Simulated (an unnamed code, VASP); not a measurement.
# Cross-check of AlAs between VASP and the unnamed code, part 2 of 2

Aim: how closely do two programs agree when they are given the same cell, functional and k mesh? The cell is taken from a series of runs on this material, whose earlier steps may have relaxed, scaled, displaced or heated it; both programs get it as it stands.

VASP 6.6.1 and the unnamed code.

So far: The starting structure; VASP: zone-centre phonons, LDA.

### 3. The unnamed code: zone-centre phonons, LDA

Level of this step: the unnamed code beside VASP: Kohn-Sham DFT, plane waves, LDA (unnamed code).

The unnamed code runs on its PAW soft_1 files.

The same cell, functional (in two slightly different forms) and mesh now go to the unnamed code, which takes its cutoff from its data sets.

input.yaml

```yaml
crystal:
  lattice:
    - [0.0, 2.8240604043, 2.7862923455]
    - [2.8240604043, 0.0, 2.7862923455]
    - [2.8240604043, 2.8240604043, 0.0]
  atoms:
    - { symbol: Al, position: [0.0, 0.0, 0.0] }
    - { symbol: As, position: [0.75, 0.75, 0.75] }
kpoints:
  mp_grid: { grid: [12, 12, 12] }
hamiltonian:
  xc: lda
  pseudopotentials: { kind: paw, paw: { folder: soft_1 }, xc_functional: pbe }
scf:
  occupations: { method: fixed }
output:
  eigenvalues: true
phonons:
  method: dfpt
  dielectric: true
  rigid_motions: translations
```

Started as:

```
$ dft run input.yaml --threads 4 --pin off --max-ram 10240MiB --backend cpu --events-out ev --progress --plain --runs-dir out
```

Numbers of over 12 decimals in the logs are rounded to 6 here.

What it wrote:

```text
Engine: dft, aarch64-unknown-linux-gnu
Pseudopotentials: kind: paw
Pseudopotential: Al, paw, valence charge 3, recommended cutoff 420 eV (normal), soft_1/Al.paw
Pseudopotential: As, paw, valence charge 15, recommended cutoff 420 eV (normal), soft_1/As.paw
Functional definition: SPW92
  exchange = slater_x
  correlation = pw_c
Crystal: 2 atoms, lattice volume = 44.443 Å³
Basis set: ecut = 420 eV, 893 PW (Γ), exchange–correlation on 54×54×54 points (8 copies of the dense FFT grid, shifted against one another)
Bands: 13, of which v1, the nominal top of the filled ones, is band 9 counted from 1 (8 counted from 0)
Symmetry: 8 space group operations
k-points: 868 of 1728 (irreducible under 1 space group operation, time reversal used)
Non-local potential: Al, projectors of the file, l = 0: 2, l = 1: 2, l = 2: 1
Non-local potential: As, projectors of the file, l = 0: 2, l = 1: 2, l = 2: 3, l = 3: 1
PAW form: soft (Blöchl's): semilocal exchange-correlation on the pseudo side does not see the compensation charge
PAW frozen core: Al, regenerated for the run's functional, and the local potential with it (the file was generated under x = pbe(κ = 0.804, μ = 0.219515), c = pbe(β = 0.066725))
PAW frozen core: As, regenerated for the run's functional, and the local potential with it (the file was generated under x = pbe(κ = 0.804, μ = 0.219515), c = pbe(β = 0.066725))
PAW one-centre angular grid: Al, 110 points (default); XC on 64 Gauss nodes
PAW one-centre angular grid: As, 590 points (default); XC on 64 Gauss nodes
Initial density: superposition of atomic densities (chi_scale 0.1, normalization cell, long waves kept (reshape's long-wave potential 0.00 eV rms))
Initial wavefunctions: pseudopotential atomic-orbital guess
Functional: x = slater, c = lda
SCF iter   1: F=—  HF=-5287.760876 eV  |F-HF|=—  |Δ(HF+E_count)|=         —  Δρ=3.81e-2  dr2=7.71e-1  ethr=3.10e-3  ⟨swp⟩=4.6  Hψ=58146  notcnv=0  defer=1553
preconditioner: auto → none  [insulator: Δε(μ)=1.801 eV  Ē_g=10.234 eV  n_scr=14 (ndim 8)  ℏωp=15.8 eV  f_vac=0.000  ε∞_Penn≈3.4]
SCF iter   2: F=—  HF=-5287.524071 eV  |F-HF|=—  |Δ(HF+E_count)|=   2.37e-1  Δρ=1.59e-2  dr2=8.37e-2  ethr=3.10e-3  ⟨swp⟩=2.1  Hψ=20885  notcnv=0  defer=1546
SCF iter   3: F=—  HF=-5287.498429 eV  |F-HF|=—  |Δ(HF+E_count)|=   2.56e-2  Δρ=4.24e-3  dr2=8.24e-3  ethr=4.65e-4  ⟨swp⟩=2.5  Hψ=20419  notcnv=0  defer=1618
SCF iter   4: F=—  HF=-5287.494911 eV  |F-HF|=—  |Δ(HF+E_count)|=   3.52e-3  Δρ=9.23e-4  dr2=2.13e-4  ethr=4.58e-5  ⟨swp⟩=2.0  Hψ=20718  notcnv=0  defer=1732
SCF iter   5: F=—  HF=-5287.494864 eV  |F-HF|=—  |Δ(HF+E_count)|=   4.67e-5  Δρ=1.67e-4  dr2=4.64e-6  ethr=1.18e-6  ⟨swp⟩=3.0  Hψ=16874  notcnv=0  defer=1736
SCF iter   6: F=—  HF=-5287.494865 eV  |F-HF|=—  |Δ(HF+E_count)|=   5.03e-7  Δρ=2.08e-5  dr2=6.86e-8  ethr=2.58e-8  ⟨swp⟩=2.0  Hψ=18630  notcnv=0
SCF iter   7: F=—  HF=-5287.494864 eV  |F-HF|=—  |Δ(HF+E_count)|=   1.11e-7  Δρ=7.59e-7  dr2=1.68e-10  ethr=3.81e-10  ⟨swp⟩=2.0  Hψ=16437  notcnv=0
SCF iter   8: F=-5287.494864 eV  HF=-5287.494864 eV  |F-HF|=4.55e-12  |Δ(HF+E_count)|=  7.09e-11  Δρ=1.08e-7  dr2=3.69e-12  ethr=1.00e-12  ⟨swp⟩=7.3  Hψ=65933  notcnv=0
SCF 1 converged in 8 iterations: F = -5287.494864 eV  dr2 = 3.69e-12
  greatest PAW one-centre occupation: 0.999 electrons in one spin orbital (limit 2), on the As atom at site 1 (counted from 0), in its partial waves of l = 2
NSCF: frozen V_eff on 3 k-points
DFPT response loops at Γ: preconditioner auto → none (the input reference at scf.mixing.eps_inf says where Resta's filter doesn't serve); β = 0.50; Broyden in place of MSR1
── the response to a field inside a basis, on 12×12×12 k-points: an SCF that follows is theirs, and a resumed run solves both again ──
Bands: 10, of which v1, the nominal top of the filled ones, is band 9 counted from 1 (8 counted from 0)
k-points: 468 of 1728 (irreducible under 2 space group operations, time reversal used)
Initial density: handed on by an earlier stage of this run
Initial wavefunctions: pseudopotential atomic-orbital guess (no wavefunctions were taken with the density)
Eigensolver: Dense (468 Hₖ)
SCF iter   1: F=—  HF=-5287.493980 eV  |F-HF|=—  |Δ(HF+E_count)|=         —  Δρ=7.31e-5  dr2=8.39e-7  ethr=1.00e-1
preconditioner: auto → none  [insulator: Δε(μ)=1.345 eV  Ē_g=7.727 eV  n_scr=14 (ndim 8)  ℏωp=15.8 eV  f_vac=0.001  ε∞_Penn≈5.2]
SCF iter   2: F=—  HF=-5287.493980 eV  |F-HF|=—  |Δ(HF+E_count)|=   1.39e-7  Δρ=4.05e-5  dr2=2.92e-7  ethr=4.66e-9
SCF iter   3: F=-5287.493980 eV  HF=-5287.493980 eV  |F-HF|=3.16e-8  |Δ(HF+E_count)|=   7.27e-8  Δρ=8.54e-6  dr2=2.42e-8  ethr=1.62e-9
SCF 1 converged in 3 iterations: F = -5287.493980 eV  dr2 = 2.42e-8
DFPT response loops at Γ: mixed as the last ones told, above
WARN: field response: ε∞ stands inside a basis, on 12×12×12 points; the force constants stand on the 12×12×12 k-mesh, whose period is 13.69 times the interband length at k = (0.0000, 0.0000, 0.0000), direct gap 1.965 eV, under 14: take them and everything formed from them as unconverged, and compare with a denser kpoints.mp_grid
SCF converged after 8 iterations
Free energy (F): -5287.494864 eV
Harris-Foulkes:  -5287.494864 eV  (|F-HF|=4.55e-12)
Internal energy: -5287.494864 eV  (E = F + TS)
E sigma→0 (E₀):  -5287.494864 eV
Fermi energy:    6.122198 eV
--- Per-component energies (eV) ---
  E_band       = -273.731501
  E_kinetic    = 121.895767
  E_local      = -2371.143459  (includes V_loc(G=0)·N_el)
  E_nonlocal   = -378.864288
  E_hartree    = 1290.329749
  E_xc         = -108.036188
  E_vxc        = -104.037947  (∫ρ·V_xc dr)
  E_paw        = -2377.621642  (= ΣΔE_a)
  E_vpaw       = -122.240974  (= ΣTr[D̂ρ^β])
  E_aug_tail   = -0.000015  (compensation charges beyond the density's cutoff)
  E_ewald      = -1466.185734
  E_core_change = 2.130946  (= ΣΔE_core)
  E_smearing   = -0.000000  (= −TS)
  E_closure    = -0.000000  (closes the sum)
  Σ components = -5287.494864   (vs F -5287.494864, Δ=0.00e0)
--- Band table (eV; the first three rows and the last of 868) ---
  k-point 0: bands = [... 5 lower, -5.9421, 6.0577, 6.0577, 6.1222, 8.0877, 10.3693, 10.3902, 10.3902]
  k-point 1: bands = [... 5 lower, -5.8723, 5.2764, 5.9772, 6.0270, 8.6293, 10.4755, 10.5283, 10.5322]
  k-point 2: bands = [... 5 lower, -5.6690, 3.9401, 5.7812, 5.8450, 8.8778, 10.8193, 10.8212, 11.2745]
  k-point 867: bands = [... 5 lower, -4.4926, 0.4094, 5.1917, 5.3005, 8.1713, 10.6940, 10.8103, 13.7175]
--- Phonons (Γ-DFPT): 4 representative perturbations + reference, on 868 of 1728 k-points (Σ response iterations 12) ---
  k mesh reduced under 1 symmetry operation, with k and −k counted as one. Each operation leaves every solved perturbation unchanged. A smaller set is not considered because the run solves the response to a homogeneous field
  ASR residual: 4.668e-5 → 0.000e0 eV/Å²; symmetrization residual: 7.709e-7 eV/Å²
  ASR residual per site (eV/Å²): 2.16e-5 4.67e-5
  Γ frequencies (cm⁻¹): 0.00 0.00 0.00 358.51 360.16 360.16
  ε∞ (high-frequency dielectric tensor):
        9.450038     0.000000     0.000000
        0.000000     9.450038     0.000000
        0.000000     0.000000     9.374446
  ε⁰ (static dielectric tensor: ions relaxed, cell fixed):
       11.468959     0.000000     0.000000
        0.000000    11.468959    -0.000000
        0.000000    -0.000000    11.302090
  ε⁰ − ε∞ (ionic part):
        2.018921     0.000000     0.000000
        0.000000     2.018921    -0.000000
        0.000000    -0.000000     1.927643
  softest optical mode at Γ: 358.51 cm⁻¹; the repairs (sum rule, projections) moved no ω² at Γ by more than (0.51 cm⁻¹)²
  Born effective charges Z* (e; rows j = field, columns β = displacement):
    site 0:
         2.16613    0.00000    0.00000
         0.00000    2.16613   -0.00000
         0.00000    0.00000    2.10693
    site 1:
        -2.16613   -0.00000   -0.00000
         0.00000   -2.16613    0.00000
         0.00000    0.00000   -2.10693
  Z* charge neutrality: 8.091e-5 e pre-enforcement
  solved inside a basis spanned on kpoints, on 12×12×12 k-points, its susceptibility summed on 16×16×16: ε∞ is read to err by 2.7e-2, Z* by 1.6e-2 e (field_mesh: kpoints solves on kpoints); Z* is corrected for what the basis lacks
  optical modes at Γ without the LO–TO term, one row a degenerate level:
      ω (cm⁻¹)  modes    IR ((D/Å)²/amu)
        358.51      1             5.1627
        360.16      2            10.9138
  optical modes at Γ + LO–TO along q̂ = [1.0000, 0.0000, 0.0000]:
      ω (cm⁻¹)  modes    IR ((D/Å)²/amu)
        358.51      1             5.1627
        360.16      1             5.4569
        396.77      1             5.4569
  optical modes at Γ + LO–TO along q̂ = [0.0000, 1.0000, 0.0000]:
      ω (cm⁻¹)  modes    IR ((D/Å)²/amu)
        358.51      1             5.1627
        360.16      1             5.4569
        396.77      1             5.4569
  optical modes at Γ + LO–TO along q̂ = [0.0000, 0.0000, 1.0000]:
      ω (cm⁻¹)  modes    IR ((D/Å)²/amu)
        360.16      2            10.9138
        393.65      1             5.1627
```

The job ended after 1.8 min (4 threads of Arm Neoverse V2, shared host; peak memory 1.9 GiB).

In the SCF lines HF is the Harris–Foulkes energy and dr2 the Hartree energy of the density residual, in eV; the loop may stop once dr2 is under the threshold and the program's other checks hold. Hψ counts applications of the Hamiltonian.

### 4. Side by side

Known differences besides the potentials themselves: the two LDA forms differ slightly; fixed occupations in the unnamed code, narrow Gaussian smearing in VASP; VASP's response is taken on the typed mesh, the unnamed code refines its own for the field response alone; the data sets hold 18 valence electrons in the unnamed code (on its PAW soft_1 files) and 8 in VASP; the cutoff is 420 eV in the unnamed code and 500 eV in VASP; VASP's log shows a relativistic correction to its local exchange, the unnamed code's none. Total energies have different zeros and are not compared.

Compared:

```csv
quantity,unnamed code,VASP,difference
ε∞ xx,9.45,9.50,-0.49 %
ε∞ yy,9.45,9.50,-0.49 %
ε∞ zz,9.37,9.42,-0.52 %
Born charge of Al1 (mean of the diagonal) (e),2.15,2.12,+0.02
Born charge of As2 (mean of the diagonal) (e),-2.15,-2.12,-0.02
optical mode 1 (cm⁻¹),358.5,361.0,-0.69 %
optical mode 2 to 3 (cm⁻¹),360.2,362.7,-0.71 %
```

Modes are paired by rising frequency, not by their patterns, so a pair may set unlike modes beside each other; they are those without the splitting of longitudinal modes.

### 5. Results

```json
{
 "r.m.s. difference of the optical zone-centre modes, each program's sorted by frequency (zone-centre phonons, LDA)": "2.6 cm⁻¹",
 "difference in optical mode 2 to 3 (zone-centre phonons, LDA)": "-0.7 %"
}
```

What this shows: The r.m.s. difference of the optical zone-centre modes, each program's sorted by frequency is 2.6 cm⁻¹ (zone-centre phonons, LDA). The data sets hold unlike numbers of valence electrons (18 in the unnamed code and 8 in VASP), so part of the differences may come from the potentials. Among the rows given in per cent, the largest difference of the zone-centre phonons, LDA pair is in optical mode 2 to 3, -0.7 %. How closely two codes agree says nothing of how well the functional describes the real material.

[Lines on the potential files, build, host, timing and source positions are cut from VASP's logs without a mark.]

[Logs are printed without paths, hosts, clocks, repeated set-up lines and the standing remarks that a program may print on its own settings, such as how far it seeks lower states.]

[Hosts, paths, dates, database ids (printed as entryN), source tags and the programs' standing remarks are cut or masked in the printed files.]

[VASP runs that did not converge can be left out without a line of their own.]
